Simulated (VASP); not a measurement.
# TiRe (Pmmm) in VASP: notebook

TiRe is run at these levels: PBEsol; tasks: single point.

Program: VASP 6.6.1. These are calculated values, not measurements. Logs are shortened: lines on timing, memory, paths and dates and some standing lists are left out, and cuts for length are marked.

### Step 1. The cell of the first run

Symmetry: Pmmm, No. 47, orthorhombic system. Conventional cell: a = 2.993 Å, b = 3.118 Å, c = 3.243 Å, α = 90.00°, β = 90.00°, γ = 90.00°. Ti (site symmetry mmm) has 8 Re at 2.70 Å and 6 Ti at 2.99 to 3.24 Å within 3.6 Å. Within 3.6 Å of Re (site symmetry mmm) lie 8 Ti at 2.70 Å and 6 Re at 2.99 to 3.24 Å.

### Step 2. Single point, PBEsol (strain -0.0400 x Voigt [1, -1, 0, 0, 0, 0])

INCAR reads:

```
PREC = Accurate
ENCUT = 520
EDIFF = 1E-6
ISMEAR = 0
SIGMA = 0.15
LREAL = False
LASPH = True
NELM = 100
ALGO = Fast
ISIF = 2
LWAVE = False
LCHARG = False
GGA = PS
NBANDS = 16
```

KPOINTS reads:

```
Automatic mesh
0
Gamma
  16 16 16
```

POSCAR reads:

```
TiRe
1.0
    2.9932800000      0.0000000000      0.0000000000
    0.0000000000      3.2427200000      0.0000000000
    0.0000000000      0.0000000000      3.1180000000
Ti Re
1 1
Direct
    0.5000000000      0.5000000000      0.5000000000
    0.0000000000      0.0000000000      0.0000000000
```

Potentials or basis: VASP PAW PBE potentials, release 64 (Ti_sv, Re).

On the command line:

```sh
cat potpaw_PBE.64/Ti_sv/POTCAR potpaw_PBE.64/Re/POTCAR > POTCAR
mpirun -np 1 vasp_std > vasp.out
```

OUTCAR:

```text
PREC = Accurate
   ENCUT = 520
   EDIFF = 1E-6
   ISMEAR = 0
   LREAL = False
   LASPH = True
   NELM = 100
   ISIF = 2
   GGA = PS

 ion  position               nearest neighbor table
   1  0.500  0.500  0.500-   2 2.70   2 2.70   2 2.70   2 2.70   2 2.70   2 2.70   2 2.70   2 2.70

   2  0.000  0.000  0.000-   1 2.70   1 2.70   1 2.70   1 2.70   1 2.70   1 2.70   1 2.70   1 2.70

  LATTYP: Found a simple orthorhombic cell.
 ALAT       =     2.9932800000
 B/A-ratio  =     1.0416666667
 C/A-ratio  =     1.0833333333

  Lattice vectors:

 A1 = (  -2.9932800000,   0.0000000000,   0.0000000000)
 A2 = (   0.0000000000,   0.0000000000,   3.1180000000)
 A3 = (   0.0000000000,   3.2427200000,   0.0000000000)

Analysis of symmetry for initial positions (statically):
=====================================================================
 Subroutine PRICEL returns:
 Original cell was already a primitive cell.

 Routine SETGRP: Setting up the symmetry group for a
 simple orthorhombic supercell.

 Subroutine GETGRP returns: Found  8 space group operations
 (whereof  8 operations were pure point group operations)
 out of a pool of  8 trial point group operations.

The static configuration has the point symmetry D_2h.

Analysis of symmetry for dynamics (positions and initial velocities):
=====================================================================
 Subroutine PRICEL returns:
 Original cell was already a primitive cell.

 Routine SETGRP: Setting up the symmetry group for a
 simple orthorhombic supercell.

 Subroutine GETGRP returns: Found  8 space group operations
 (whereof  8 operations were pure point group operations)
 out of a pool of  8 trial point group operations.

The dynamic configuration has the point symmetry D_2h.

 Subroutine INISYM returns: Found  8 space group operations
 (whereof  8 operations are pure point group operations),
 and found     1 'primitive' translations

----------------------------------------------------------------------------------------

                                     Primitive cell

  volume of cell :      30.2645

  direct lattice vectors                    reciprocal lattice vectors
     2.993280000  0.000000000  0.000000000     0.334081676  0.000000000  0.000000000
[... 82 lines left out ...]
   LSORBIT =      F    spin-orbit coupling
   LASPH  =      T    aspherical Exc in radial PAW
   ENCUT  =  520.0 eV  38.22 Ry    6.18 a.u.   5.57  6.03  5.80*2*pi/ulx,y,z
   NELM   =    100;   NELMIN=  2; NELMDL= -5     # of ELM steps
   EDIFF  = 0.1E-05   stopping-criterion for ELM
   LREAL  =      F    real-space projection
   EDIFFG = 0.1E-04   stopping-criterion for IOM
   NSW    =      0    number of steps for IOM
   IBRION =     -1    ionic relax: 0-MD 1-quasi-New 2-CG
   NFREE  =      0    steps in history (QN), initial steepest desc. (CG)
   ISIF   =      2    stress and relaxation
   ISYM   =      2    0-nonsym 1-usesym 2-fastsym
   POTIM  = 0.5000    time-step for ionic-motion
   TEBEG  =    0.0;   TEEND  =   0.0 temperature during run
   PSTRESS=    0.0 pullay stress
   NELECT =      19.0000    total number of electrons
   NUPDOWN=      -1.0000    fix difference up-down
   EMIN   =  10.00;   EMAX   =-10.00  energy-range for DOS
   EFERMI =   0.00;   METHOD = LEGACY
   ISMEAR =     0;   SIGMA  =   0.15  broadening in eV -4-tet -1-fermi 0-gaus
   EFERMI_NEDOS =   21; number of points for ismear=-14 and -15
   IALGO  =     68    algorithm
   IMIX   =      4    mixing-type and parameters
     AMIX     =   0.40;   BMIX     =  1.00
     AMIX_MAG =   1.60;   BMIX_MAG =  1.00
  volume/ion in A,a.u.               =      15.13       102.12
  Fermi-wavevector in a.u.,A,eV,Ry     =   1.401786  2.648992 26.735504  1.965004
  Thomas-Fermi vector in A             =   2.524613
   LORBIT       =      0    0 simple, 1 ext, 2 COOP (PROOUT), +10 PAW based schemes
   GGA     = PS    functional components
   LHFCALC =     F    Hartree Fock is set to
   AEXX    =    0.0000 exact exchange contribution
   IVDW    =     0    specifies the selected vdW correction
   LEPSILON=     F    determine dielectric tensor
   LRPA    =     F    only Hartree local field effects (RPA)
 non-spin polarized calculation
 RMM-DIIS sequential band-by-band and
 Gauss-broadening in eV      SIGMA  =   0.15
  energy-cutoff  :      520.00
  volume of cell :       30.26
 maximum number of plane-waves:       836
 NGX is ok and might be reduce to    24
   NGX = 11   NGY = 13   NGZ = 11

 number of electron      19.0000001 magnetization

 Free energy of the ion-electron system (eV)
  ---------------------------------------------------
  ext. energy  EPLUGINS =         0.00000000
  ---------------------------------------------------
  free energy    TOTEN  =       -22.44930621 eV

  energy without entropy =      -22.43156299  energy(sigma->0) =      -22.44043460

 E-fermi :   8.0545     XC(G=0): -13.0129

 val. band max:        8.0537190850   @ k =   0.5000   0.0000   0.0000
 cond. band min:       8.0550497387   @ k =   0.0000   0.0625   0.5000
 fundamental gap:      0.0013306537
 Fermi energy:         8.0545434620

 k-point     1 :       0.0000    0.0000    0.0000
  band No.  band energies     occupation
      1     -47.8431      2.00000
      2     -24.1508      2.00000
      3     -24.1135      2.00000
      4     -24.0584      2.00000
      5       0.3557      2.00000
      6       3.7830      2.00000
[... 433 lines left out ...]
      3     -24.1609      2.00000
      4     -24.1020      2.00000
      5       2.5559      2.00000
      6       4.9487      2.00000
[... 8 lines left out ...]
     15      12.2425      0.00000
     16      14.8275      0.00000

 [... further k-points ...]

------------------------ aborting loop because EDIFF is reached ----------------------------------------

  FORCE on cell =-STRESS in cart. coord.  units (eV):
  Direction    XX          YY          ZZ          XY          YZ          ZX
  --------------------------------------------------------------------------------------
  -------------------------------------------------------------------------------------
  Total        0.1181615     -2.6386439     -1.3878310      0.0000000      0.0000000     -0.0000000
  in kB        6.2553775   -139.6877957    -73.4707139      0.0000000      0.0000000     -0.0000000
  external PRESSURE =     -68.9677107 kB  Pullay stress =       0.0000000 kB

 VOLUME and BASIS-vectors are now :
 -----------------------------------------------------------------------------
  energy-cutoff  :      520.00
  volume of cell :       30.26
      direct lattice vectors                 reciprocal lattice vectors
     2.993280000  0.000000000  0.000000000     0.334081676  0.000000000  0.000000000
     0.000000000  3.242720000  0.000000000     0.000000000  0.308383086  0.000000000
     0.000000000  0.000000000  3.118000000     0.000000000  0.000000000  0.320718409

 POSITION                                       TOTAL-FORCE (eV/Angst)
 -----------------------------------------------------------------------------------
      1.49664      1.62136      1.55900         0.000000      0.000000      0.000000
      0.00000      0.00000      0.00000         0.000000      0.000000      0.000000
 -----------------------------------------------------------------------------------
    total drift:                                0.000000      0.000000     -0.000000

  FREE ENERGIE OF THE ION-ELECTRON SYSTEM (eV)
  ---------------------------------------------------
  free  energy   TOTEN  =       -22.4493062051 eV

  energy  without entropy=      -22.4315629867  energy(sigma->0) =      -22.44043460
```

OSZICAR:

```text
N       E                     dE             d eps       ncg     rms          rms(c)
DAV:   1     0.124099195092E+03    0.12410E+03   -0.10004E+04 35032   0.147E+03
DAV:   2    -0.146419851911E+02   -0.13874E+03   -0.13425E+03 37464   0.521E+02
DAV:   3    -0.234964524651E+02   -0.88545E+01   -0.87629E+01 36384   0.881E+01
[... 26 lines left out ...]
RMM:  30    -0.224493016894E+02   -0.40763E-05   -0.56099E-05 27055   0.755E-02    0.363E-03
RMM:  31    -0.224493043120E+02   -0.26226E-05   -0.40791E-05 26572   0.750E-02    0.366E-03
RMM:  32    -0.224493060527E+02   -0.17407E-05   -0.31908E-05 25967   0.758E-02    0.509E-03
RMM:  33    -0.224493067523E+02   -0.69953E-06   -0.21695E-05 25161   0.720E-02    0.627E-03
RMM:  34    -0.224493068682E+02   -0.11592E-06   -0.16165E-05 24539   0.693E-02    0.758E-03
RMM:  35    -0.224493062051E+02    0.66308E-06   -0.92657E-06 23773   0.685E-02
   1 F= -.22449306E+02 E0= -.22440435E+02  d E =-.177432E-01
```

Run time: 15 min. Hardware: 1 thread of AMD EPYC 7R43 (Zen 3), shared host; peak memory 0.43 GiB.

What came out:

```
Free energy            : -22.4493 eV
Pressure               : -6.9 GPa
Band gap on the k mesh : zero (an odd number of electrons rules out a gap without spin polarisation)
```

Stress tensor (GPa, compression positive):
```
  0.63   0.00   0.00
  0.00 -13.97   0.00
  0.00   0.00  -7.35
```

Levels at points of the mesh, in eV from the Fermi level:
```csv
k point,band 7,band 8,band 9,band 10,band 11,band 12,band 13,band 14
"(0.00, 0.00, 0.00)",-4.14,-0.45,0.01,0.38,2.40,3.23,4.62,4.74
"(0.50, 0.00, 0.00)",-2.22,-0.76,-0.42,0.00,1.07,1.27,1.35,2.55
"(0.00, 0.50, 0.00)",-2.59,-0.22,-0.18,0.21,1.49,1.70,1.80,2.66
"(0.50, 0.50, 0.00)",-2.07,-1.93,1.60,1.63,1.98,2.86,3.39,3.87
"(0.00, 0.00, 0.50)",-2.43,-0.62,-0.13,0.11,1.15,1.52,1.74,2.72
"(0.50, 0.00, 0.50)",-2.47,-2.39,1.91,1.92,2.75,3.38,3.47,3.92
"(0.00, 0.50, 0.50)",-1.52,-1.47,1.27,1.29,1.71,2.54,2.71,3.52
"(0.50, 0.50, 0.50)",-2.31,-0.88,-0.71,-0.50,2.69,3.31,3.55,3.89
```

Caveat: the cell differs from its parent crystal (strain -0.0400 x Voigt [1, -1, 0, 0, 0, 0]); the stress differs along the axes, from -14 to 1 GPa; the PAW data sets were made with another functional, which shifts forces and pressure a little; spin-orbit coupling is left out, which moves the levels of the heavy elements.

(Continued in part 2 of 2.)
